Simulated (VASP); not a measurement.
# Rh5Pb6 (a cell with a defect) in VASP: further runs, part 3 of 3

VASP 6.6.1. The steps go on from the part before.

### 6 Single point, PBE

Contents of INCAR:

```
PREC = Accurate
ENCUT = 520
EDIFF = 1E-6
ISMEAR = -1
SIGMA = 0.1
LREAL = False
LASPH = True
NELM = 100
ALGO = Fast
ISIF = 2
LWAVE = False
LCHARG = False
GGA = PE
NBANDS = 90
```

Contents of KPOINTS:

```
regular mesh
0
Gamma
  3 3 2
```

Contents of POSCAR:

```
Rh5Pb6
1.0
    2.8432030000      4.9245700000      0.0000000000
   -2.8432030000      4.9245700000      0.0000000000
    0.0000000000      0.0000000000      8.8691100000
Rh Pb
5 6
Direct
    0.4860006029      0.4993879691      0.0005139185
    0.5150798527     -0.0307520840      0.0004754705
   -0.0110643704      0.4548580417      0.0005275614
    0.1182587336      0.5845163311      0.5005236151
    0.5633582252      0.0119850028      0.5006541806
    0.3380486007      0.3148782538      0.2447395511
    0.6667995371      0.6432813430      0.2746325167
   -0.0044816675     -0.0297988890      0.0004905791
    0.3379764863      0.3151536347      0.7565639619
    0.6669599468      0.6431213395      0.7266478824
    0.0042347524      0.1015531641      0.5002957456
```

Potentials or basis: VASP PAW PBE potentials, release 64 (Rh_pv, Pb_d).

Started as:

```bash
$ cat potpaw_PBE.64/Rh_pv/POTCAR potpaw_PBE.64/Pb_d/POTCAR > POTCAR
$ mpirun -np 1 vasp_std > vasp.out
```

OUTCAR:

```text
PREC = Accurate
   ENCUT = 520
   EDIFF = 1E-6
   ISMEAR = -1
   LREAL = False
   LASPH = True
   NELM = 100
   ISIF = 2
   GGA = PE

 ion  position               nearest neighbor table
   1  0.486  0.499  0.001-   9 2.71   6 2.72   8 2.73   3 2.74   2 2.76  10 2.91   7 2.91   2 2.94
                             8 2.95   3 2.96
   2  0.515  0.969  0.000-   8 2.73   9 2.75   6 2.76   1 2.76   3 2.82   3 2.88  10 2.91   7 2.91
                             1 2.94   8 2.95
   3  0.989  0.455  0.001-   8 2.74   1 2.74   9 2.77   6 2.77   2 2.82   2 2.88  10 2.90   7 2.91
                             8 2.95   1 2.96
   4  0.118  0.585  0.501-   6 2.67   9 2.67  11 2.68   5 2.86   5 2.96  11 3.12   7 3.14  10 3.14

   5  0.563  0.012  0.501-   7 2.74  10 2.74   6 2.75   9 2.75  11 2.80   4 2.86  11 2.96   4 2.96

   6  0.338  0.315  0.245-   4 2.67   1 2.72   5 2.75   2 2.76   3 2.77   7 3.25   7 3.32   7 3.32
                            11 3.54   8 3.89   8 3.90   8 4.02  11 4.05
   7  0.667  0.643  0.275-   5 2.74   3 2.91   1 2.91   2 2.91   4 3.14   6 3.25   6 3.32   6 3.32
                            11 3.36  11 3.90  10 4.01   8 4.04   8 4.10   8 4.11
   8  0.996  0.970  0.000-   2 2.73   1 2.73   3 2.74   3 2.95   2 2.95   1 2.95   9 3.89   6 3.89
                             9 3.90   6 3.90   9 4.02   6 4.02  10 4.04   7 4.04  10 4.10   7 4.10
   9  0.338  0.315  0.757-   4 2.67   1 2.71   5 2.75   2 2.75   3 2.77  10 3.25  10 3.32  10 3.32
                            11 3.54   8 3.89   8 3.90   8 4.02  11 4.05
  10  0.667  0.643  0.727-   5 2.74   3 2.90   1 2.91   2 2.91   4 3.14   9 3.25   9 3.32   9 3.32
                            11 3.36  11 3.90   7 4.01   8 4.04   8 4.10   8 4.11
  11  0.004  0.102  0.500-   4 2.68   5 2.80   5 2.96   4 3.12   7 3.36  10 3.36   6 3.54   9 3.54
                             7 3.90  10 3.90   6 4.05   9 4.05

  LATTYP: Found a hexagonal cell.
 ALAT       =     5.6864042227
 C/A-ratio  =     1.5597044552

  Lattice vectors:

 A1 = (   2.8432030000,  -4.9245700000,   0.0000000000)
 A2 = (   2.8432030000,   4.9245700000,   0.0000000000)
 A3 = (   0.0000000000,   0.0000000000,   8.8691100000)

Analysis of symmetry for initial positions (statically):
=====================================================================
[... 163 lines left out ...]
 NGX is ok and might be reduce to    42
   NGX = 21   NGY = 21   NGZ = 33

 number of electron     159.0000002 magnetization

 Free energy of the ion-electron system (eV)
  ---------------------------------------------------
  ext. energy  EPLUGINS =         0.00000000
  ---------------------------------------------------
  free energy    TOTEN  =       -57.27030340 eV

  energy without entropy =      -57.07918201  energy(sigma->0) =      -57.17474270

 E-fermi :   8.3520     XC(G=0): -11.2040

 val. band max:        8.3335828301   @ k =   0.0000   0.3333   0.0000
 cond. band min:       8.3619751429   @ k =   0.3333   0.0000   0.5000
 fundamental gap:      0.0283923128
 Fermi energy:         8.3519965130

 k-point     1 :       0.0000    0.0000    0.0000
  band No.  band energies     occupation
      1     -37.7297      2.00000
      2     -37.6034      2.00000
      3     -37.5887      2.00000
      4     -37.5714      2.00000
      5     -37.5701      2.00000
      6     -37.5496      2.00000
[... 919 lines left out ...]
     89      13.1725      0.00000
     90      13.3793      0.00000

------------------------ aborting loop because EDIFF is reached ----------------------------------------

  FORCE on cell =-STRESS in cart. coord.  units (eV):
  Direction    XX          YY          ZZ          XY          YZ          ZX
  --------------------------------------------------------------------------------------
  -------------------------------------------------------------------------------------
  Total        4.2621958      1.8005132      1.9078821     -1.2621053      0.0005668     -0.0019544
  in kB       27.4952555     11.6150389     12.3076717     -8.1417913      0.0036567     -0.0126078
  external PRESSURE =      17.1393220 kB  Pullay stress =       0.0000000 kB

 VOLUME and BASIS-vectors are now :
 -----------------------------------------------------------------------------
  energy-cutoff  :      520.00
  volume of cell :      248.36
      direct lattice vectors                 reciprocal lattice vectors
     2.843203000  4.924570000  0.000000000     0.175858002  0.101531707  0.000000000
    -2.843203000  4.924570000  0.000000000    -0.175858002  0.101531707  0.000000000
     0.000000000  0.000000000  8.869110000     0.000000000  0.000000000  0.112750885

 POSITION                                       TOTAL-FORCE (eV/Angst)
 -----------------------------------------------------------------------------------
     -0.03806      4.85262      0.00456         0.039539      0.085873      0.010072
     -1.29129      7.30968      0.00422         0.013719      0.038787      0.006728
      1.51849      7.11006      0.00468         0.024329      0.083329      0.006791
     -1.32566      3.46087      4.43920        -0.341889     -0.755529      0.006183
      1.56767      2.83332      4.44036        -0.133927      0.017361      0.001962
      0.06588      3.21538      2.17062         0.035068      0.133261     -0.020395
      0.06687      6.45158      2.43575         0.066239      0.112368     -0.017402
      0.07198      9.68032      0.00435         0.021764      0.057977      0.002449
      0.06489      3.21638      6.71005         0.038247      0.125345     -0.008854
      0.06778      6.45159      6.44472         0.061958      0.116586      0.006935
     -0.27670      0.52096      4.43718         0.174953     -0.015356      0.005532
 -----------------------------------------------------------------------------------
    total drift:                               -0.000130      0.000843     -0.000302

  FREE ENERGIE OF THE ION-ELECTRON SYSTEM (eV)
  ---------------------------------------------------
  free  energy   TOTEN  =       -57.2703033986 eV

  energy  without entropy=      -57.0791820082  energy(sigma->0) =      -57.17474270
```

It took 6.5 min on 1 thread of Intel Xeon Platinum 8259CL at 2.50GHz (Skylake/Cascade Lake), shared host; peak memory 0.44 GiB.

What came out:

- Free energy: -57.2703 eV
- Pressure: 1.7 GPa
- Largest force: 0.829 eV/Å
- Band gap on the k mesh: none (metal or under the smearing width)

Forces in eV/Å, atoms in the order of the input:
```
Rh   0.040  0.086  0.010
Rh   0.014  0.039  0.007
Rh   0.024  0.083  0.007
Rh  -0.342 -0.756  0.006
Rh  -0.134  0.017  0.002
Pb   0.035  0.133 -0.020
Pb   0.066  0.112 -0.017
Pb   0.022  0.058  0.002
Pb   0.038  0.125 -0.009
Pb   0.062  0.117  0.007
Pb   0.175 -0.015  0.006
```

Stress tensor (GPa, compression positive):
```
 2.75 -0.81  0.00
-0.81  1.16  0.00
 0.00  0.00  1.23
```

Caveat: the k mesh is coarse (spacing up to 0.43 Å⁻¹), so the values aren't converged.
